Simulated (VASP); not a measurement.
# AlOs (Pm-3m) in VASP: a series of runs, part 2 of 2

VASP 6.6.1.

### 5 Single point, LDA

Input file INCAR:

```
ADDGRID = F
ALGO = Normal
EDIFF = 1E-6
ENCUT = 450
ISIF = 2
ISMEAR = 1
LASPH = T
LCHARG = F
LREAL = F
LWAVE = F
NBANDS = 12
NELM = 100
PREC = Low
SIGMA = 0.15
```

Input file KPOINTS:

```
k-points
0
Gamma
  6 6 6
```

Input file POSCAR:

```
AlOs
1.0
    2.9979119800      0.0000000000      0.0000000000
    0.0000000000      2.9979119800      0.0000000000
    0.0000000000      0.0000000000      2.9979119800
Os Al
1 1
Direct
    0.4813770000      0.5114580000      0.4702550000
   -0.0000170000     -0.0223490000      0.0478110000
```

Potentials or basis: VASP PAW LDA potentials, release 64 (Os, Al).

The run is started by

```sh
$ cat potpaw_LDA.64/Os/POTCAR potpaw_LDA.64/Al/POTCAR > POTCAR
$ mpirun -np 1 vasp_std > vasp.out
```

OUTCAR:

```text
EDIFF = 1E-6
   ENCUT = 450
   ISIF = 2
   ISMEAR = 1
   LASPH = T
   LREAL = F
   NELM = 100
   PREC = Low

 Found    112 irreducible k-points:

 Following reciprocal coordinates:
            Coordinates               Weight
  0.000000  0.000000  0.000000      1.000000
  0.166667  0.000000  0.000000      2.000000
  0.000000  0.166667  0.000000      2.000000
  0.000000  0.000000  0.166667      2.000000
  0.333333  0.000000  0.000000      2.000000
  0.000000  0.333333  0.000000      2.000000
   k-points           NKPTS =    112   k-points in BZ     NKDIM =    112   number of bands    NBANDS=     12
   number of dos      NEDOS =    301   number of ions     NIONS =      2
   total plane-waves  NPLWV =   4096
   dimension x,y,z NGX =    16 NGY =   16 NGZ =   16
   dimension x,y,z NGXF=    16 NGYF=   16 NGZF=   16
   ions per type =               1   1
   NGX,Y,Z   is equivalent  to a cutoff of   8.87,  8.87,  8.87 a.u.
   NGXF,Y,Z  is equivalent  to a cutoff of   8.87,  8.87,  8.87 a.u.
 SYSTEM =  unknown system
   PREC   = low       normal or accurate (medium, high low for compatibility)
   ISTART =      0    job   : 0-new  1-cont  2-samecut
   ICHARG =      2    charge: 1-file 2-atom 10-const
   ISPIN  =      1    spin polarized calculation?
   LNONCOLLINEAR =      F non collinear calculations
   LSORBIT =      F    spin-orbit coupling
   LASPH  =      T    aspherical Exc in radial PAW
   ENCUT  =  450.0 eV  33.07 Ry    5.75 a.u.   5.19  5.19  5.19*2*pi/ulx,y,z
[... 61 lines left out ...]
      3       4.6555      2.00000
      4       9.1097     -0.01593
      5       9.2465     -0.00030
      6       9.2730     -0.00011
      7      14.4930      0.00000
      8      14.5375      0.00000
      9      14.6687      0.00000
     10      20.4475      0.00000
     11      20.6075      0.00000
     12      21.6932      0.00000
[... 61 lines left out ...]
 k-point     6 :       0.0000    0.3333    0.0000
  band No.  band energies     occupation
      1       0.0817      2.00000
      2       4.3750      2.00000
      3       5.2649      2.00000
      4       7.3374      2.00000
      5       7.4771      2.00000
      6       9.4620     -0.00000
      7      11.2257     -0.00000
      8      16.9145      0.00000
      9      17.8798      0.00000
     10      17.9992      0.00000
     11      21.2230      0.00000
     12      24.1331      0.00000

 [... further k-points ...]
[... 5 lines left out ...]
  --------------------------------------------------------------------------------------
  -------------------------------------------------------------------------------------
  Total        0.4121013      0.2817772     -0.4655373     -0.2166876     -0.7582372      0.4283876
  in kB       24.5051843     16.7555930    -27.6826984    -12.8851057    -45.0878009     25.4736291
  external PRESSURE =       4.5260263 kB  Pullay stress =       0.0000000 kB

 VOLUME and BASIS-vectors are now :
 -----------------------------------------------------------------------------
  energy-cutoff  :      450.00
  volume of cell :       26.94
      direct lattice vectors                 reciprocal lattice vectors
     2.997911980  0.000000000  0.000000000     0.333565497  0.000000000  0.000000000
     0.000000000  2.997911980  0.000000000     0.000000000  0.333565497  0.000000000
     0.000000000  0.000000000  2.997911980     0.000000000  0.000000000  0.333565497

 POSITION                                       TOTAL-FORCE (eV/Angst)
 -----------------------------------------------------------------------------------
      1.44313      1.53331      1.40978         0.573397     -1.015986      2.026795
      2.99786      2.93091      0.14333        -0.573397      1.015986     -2.026795
 -----------------------------------------------------------------------------------
    total drift:                                0.001818     -0.001883      0.000007

  FREE ENERGIE OF THE ION-ELECTRON SYSTEM (eV)
  ---------------------------------------------------
  free  energy   TOTEN  =       -17.3930095432 eV

  energy  without entropy=      -17.3881588305  energy(sigma->0) =      -17.39139264
```

Wall time 6.4 s (1 thread of Intel Xeon Platinum 8259CL at 2.50GHz (Skylake/Cascade Lake), shared host); peak memory 0.13 GiB.

The run converged, but some of its settings lie outside the range that counts as converged, so its numbers aren't taken as properties of the crystal.

Results:

```yaml
Free_energy: -17.3930 eV
Pressure: 0.5 GPa
Largest_force: 2.339 eV/Å
Band_gap_on_the_k_mesh: none (metal or under the smearing width)
```

### 6 Single point, LDA

INCAR, as its differences from that of step 5:

```diff
@@ -12,3 +12,3 @@
 NELM = 100
-PREC = Low
+PREC = Normal
 SIGMA = 0.15
```

KPOINTS is that of step 5.

Input file POSCAR:

```
AlOs
1.0
    2.9979119800      0.0000000000      0.0000000000
    0.0000000000      2.9979119800      0.0000000000
    0.0000000000      0.0000000000      2.9979119800
Os Al
1 1
Direct
    0.5000000000      0.5000000000      0.5000000000
    0.0000000000      0.0000000000      0.0000000000
```

Potentials or basis: VASP PAW LDA potentials, release 64 (Os, Al).

The run is started by

```sh
$ cat potpaw_LDA.64/Os/POTCAR potpaw_LDA.64/Al/POTCAR > POTCAR
$ mpirun -np 1 vasp_std > vasp.out
```

OUTCAR:

```text
EDIFF = 1E-6
   ENCUT = 450
   ISIF = 2
   ISMEAR = 1
   LASPH = T
   LREAL = F
   NELM = 100
   PREC = Normal

 Found     20 irreducible k-points:

 Following reciprocal coordinates:
            Coordinates               Weight
  0.000000  0.000000  0.000000      1.000000
  0.166667  0.000000  0.000000      6.000000
  0.333333  0.000000  0.000000      6.000000
  0.500000  0.000000  0.000000      3.000000
  0.166667  0.166667  0.000000     12.000000
  0.333333  0.166667  0.000000     24.000000
   k-points           NKPTS =     20   k-points in BZ     NKDIM =     20   number of bands    NBANDS=     12
   number of dos      NEDOS =    301   number of ions     NIONS =      2
[... 159 lines left out ...]
     11      22.2268      0.00000
     12      23.3771      0.00000

 [... further k-points ...]
[... 5 lines left out ...]
  --------------------------------------------------------------------------------------
  -------------------------------------------------------------------------------------
  Total       -0.9631725     -0.9631725     -0.9631725      0.0000000      0.0000000      0.0000000
  in kB      -57.2740675    -57.2740675    -57.2740675      0.0000000      0.0000000      0.0000000
  external PRESSURE =     -57.2740675 kB  Pullay stress =       0.0000000 kB

 VOLUME and BASIS-vectors are now :
 -----------------------------------------------------------------------------
  energy-cutoff  :      450.00
  volume of cell :       26.94
      direct lattice vectors                 reciprocal lattice vectors
     2.997911980  0.000000000  0.000000000     0.333565497  0.000000000  0.000000000
     0.000000000  2.997911980  0.000000000     0.000000000  0.333565497  0.000000000
     0.000000000  0.000000000  2.997911980     0.000000000  0.000000000  0.333565497

 POSITION                                       TOTAL-FORCE (eV/Angst)
 -----------------------------------------------------------------------------------
      1.49896      1.49896      1.49896         0.000000      0.000000      0.000000
      0.00000      0.00000      0.00000         0.000000      0.000000      0.000000
 -----------------------------------------------------------------------------------
    total drift:                                0.000000      0.000000      0.000000

  FREE ENERGIE OF THE ION-ELECTRON SYSTEM (eV)
  ---------------------------------------------------
  free  energy   TOTEN  =       -17.6861070861 eV

  energy  without entropy=      -17.6815433716  energy(sigma->0) =      -17.68458585
```

OSZICAR:

```text
N       E                     dE             d eps       ncg     rms          rms(c)
DAV:   1     0.296123063637E+02    0.29612E+02   -0.40918E+03   504   0.644E+02
DAV:   2    -0.166650285098E+02   -0.46277E+02   -0.42080E+02   508   0.188E+02
DAV:   3    -0.185255380725E+02   -0.18605E+01   -0.18274E+01   588   0.313E+01
DAV:   4    -0.185383856969E+02   -0.12848E-01   -0.12846E-01   540   0.309E+00
DAV:   5    -0.185385453952E+02   -0.15970E-03   -0.15969E-03   588   0.352E-01    0.211E+01
DAV:   6    -0.177815817698E+02    0.75696E+00   -0.24326E+00   604   0.113E+01    0.579E+00
DAV:   7    -0.177118361820E+02    0.69746E-01   -0.80372E-02   508   0.213E+00    0.377E+00
DAV:   8    -0.176863178802E+02    0.25518E-01   -0.21616E-02   532   0.867E-01    0.262E-01
DAV:   9    -0.176861328015E+02    0.18508E-03   -0.14104E-03   560   0.287E-01    0.119E-01
DAV:  10    -0.176861077274E+02    0.25074E-04   -0.59602E-05   544   0.499E-02    0.912E-03
DAV:  11    -0.176861070861E+02    0.64131E-06   -0.44744E-06   536   0.153E-02
   1 F= -.17686107E+02 E0= -.17684586E+02  d E =-.456371E-02
```

It took 1.9 s on 1 thread of Intel Xeon Platinum 8259CL at 2.50GHz (Skylake/Cascade Lake), shared host; peak memory 0.11 GiB.

The run converged, but some of its settings lie outside the range that counts as converged, so its numbers aren't taken as properties of the crystal.

Results:

| Quantity | Value |
| --- | --- |
| Free energy | -17.6861 eV |
| Pressure | -5.7 GPa |
| Band gap on the k mesh | none (metal or under the smearing width) |
